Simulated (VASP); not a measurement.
# Settings for RuSi: self-consistent run

RuSi, P2_13 (no. 198), 8 atoms in the cell. SCAN; PAW potentials Ru_pv, Si (PBE set). VASP 6.6.1.

Wanted: energy within 0.2 meV/atom; levels at the zone centre within 0.003 eV.

What the run is for: restart; Accuracy asked: tight.

POSCAR:
```
SiRu
1.0
    4.7085953800      0.0000000000      0.0000000000
    0.0000000000      4.7085953800      0.0000000000
    0.0000000000      0.0000000000      4.7085953800
Ru Si
4 4
Direct
    0.1294055100      0.1294055100      0.1294055100
    0.3705944900      0.8705944900      0.6294055100
    0.6294055100      0.3705944900      0.8705944900
    0.8705944900      0.6294055100      0.3705944900
    0.8375777300      0.8375777300      0.8375777300
    0.6624222700      0.1624222700      0.3375777300
    0.3375777300      0.6624222700      0.1624222700
    0.1624222700      0.3375777300      0.6624222700
```

## How the run starts

| How the run starts | Energy less reference (meV/atom) | Levels at the zone centre, largest deviation (eV) | SCF iterations | Time (s) |
|---|---|---|---|---|
| from scratch | 0.00 | 0.0000 | 21 | 113 |
| PBE orbitals (WAVECAR) | 0.00 | 0.0001 | 24 | 89 |
| PBE density (CHGCAR) | 0.00 | 0.0000 | 33 | 127 |
| loose PBE orbitals | 0.00 | 0.0000 | 22 | 87 |

Chosen: from scratch; no other choice that stays within half of the tolerance saves 30 % of the time.

The chosen settings are those of the reference run.

Values of the reference run: Levels at the zone centre: -0.001, 0.000, 1.534 eV from the valence top at Gamma.

## The input

INCAR:
```
METAGGA = SCAN ; ISMEAR = 0
SIGMA = 0.03 ; LWAVE = F
LCHARG = F ; ISIF = 2
PREC = Accurate ; LASPH = T
LREAL = F ; ALGO = Normal
EDIFF = 1E-6 ; NELM = 120
GGA_COMPAT = F ; ENCUT = 440
EFERMI = MIDGAP ; LMIXTAU = T
```

KPOINTS:
```
k-points
0
Gamma
  5 5 5
```

Commands:
```
cat potpaw_PBE.64/Ru_pv/POTCAR potpaw_PBE.64/Si/POTCAR > POTCAR
mpirun -np 1 vasp_std > vasp.out
```

The chosen input took VASP 6.6.1 113 s on 1 core (AMD EPYC 9R45 (Zen 5)), a shared host.
